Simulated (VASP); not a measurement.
LuBi: equation of state with PBE

Crystal: LuBi.

```
CELL_PARAMETERS angstrom
0.00000 3.10197 3.10197
3.10197 0.00000 3.10197
3.10197 3.10197 0.00000
ATOMIC_POSITIONS crystal
Bi 0.00000 0.00000 0.00000
Lu 0.50000 0.50000 0.50000
```

The cell comes from a database or a generator and needn't be the stable form of this composition.

```
Program                : VASP 6.6.1
Task                   : equation of state
Functional             : PBE
Potentials or basis    : VASP PAW PBE potentials, release 64 (Bi_d, Lu)
Cutoff                 : 520 eV
k mesh                 : 8 × 8 × 8
Occupations            : fermi-dirac, width 0.05 eV
Spin                   : no spin polarisation
Further INCAR settings : ALGO = Normal; EDIFF = 1e-07; NBANDS = 27
```

| Quantity | Value |
| --- | --- |
| Equilibrium volume | 30.40 Å³/atom |
| Bulk modulus | 55 GPa |
| Pressure derivative of the bulk modulus | 4.1 |

Energy against volume, from the lowest point:
```
volume (Å³/atom)  energy (meV/atom)
          28.057              35.54
          28.654              19.02
          29.251               7.93
          29.848               1.76
          30.445               0.00
          31.042               2.27
          31.639               8.17
```

All runs of the series together: 5.6 min on 1 thread of Intel(R) Xeon(R) Platinum 8488C (Sapphire Rapids), on a shared host.
